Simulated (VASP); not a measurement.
# CrO$_{2}$ (rutile): computed properties

These are PBE GGA + U (Dudarev, U = 3.7 eV on Cr), VASP's PBE PAW potentials (set 64) (plane waves; VASP 6.6.1) values and carry that method's errors.

```
Property                                                                                                  Result
----------------------------------  ----------------------------------------------------------------------------
space group                                                                                       P4_2/mnm (136)
cell                                a = 4.4836 Å, b = 4.4836 Å, c = 2.9808 Å, α = 90.00°, β = 90.00°, γ = 90.00°
volume per atom                                                                                     9.99 Å³/atom
band gap (over mesh and band path)                                      none (metal, semimetal or under 0.01 eV)
cell moment                                                                                              4.00 μB
density                                                                                               4.66 g/cm³
```

```
CELL_PARAMETERS angstrom
      4.48358     0.00000     0.00000
      0.00000     4.48358     0.00000
      0.00000     0.00000     2.98080
ATOMIC_POSITIONS crystal
  Cr 0.00000 0.00000 0.00000
  Cr 0.50000 0.50000 0.50000
  O  0.30175 0.30175 0.00000
  O  0.80175 0.19825 0.50000
  O  0.19825 0.80175 0.50000
  O  0.69825 0.69825 0.00000
```
Starting moments (μB, in the order of the record's atoms Cr Cr O O O O): 2.5 2.5 -0.2 -0.2 -0.2 -0.2.

Measured: a 4.419 Å (computed value off by +1.5 %), c 2.915 Å (computed value off by +2.3 %), as given by Zenji Hiroi, Progress in Solid State Chemistry (2015), arXiv:1503.02262. The calculation is for a static lattice, while the measured a, c hold thermal and zero-point effects, which as a rule expand a cell and so don't explain why the computed one is too large.

The compound is CrO2 in the rutile structure. It was relaxed first, which changed the volume by +5 %. Symmetry was kept, so distortions that lower it aren't found. The run is ferromagnetic. The missing gap is expected, since CrO2 is a half-metallic ferromagnet, and the whole-number cell moment fits that.
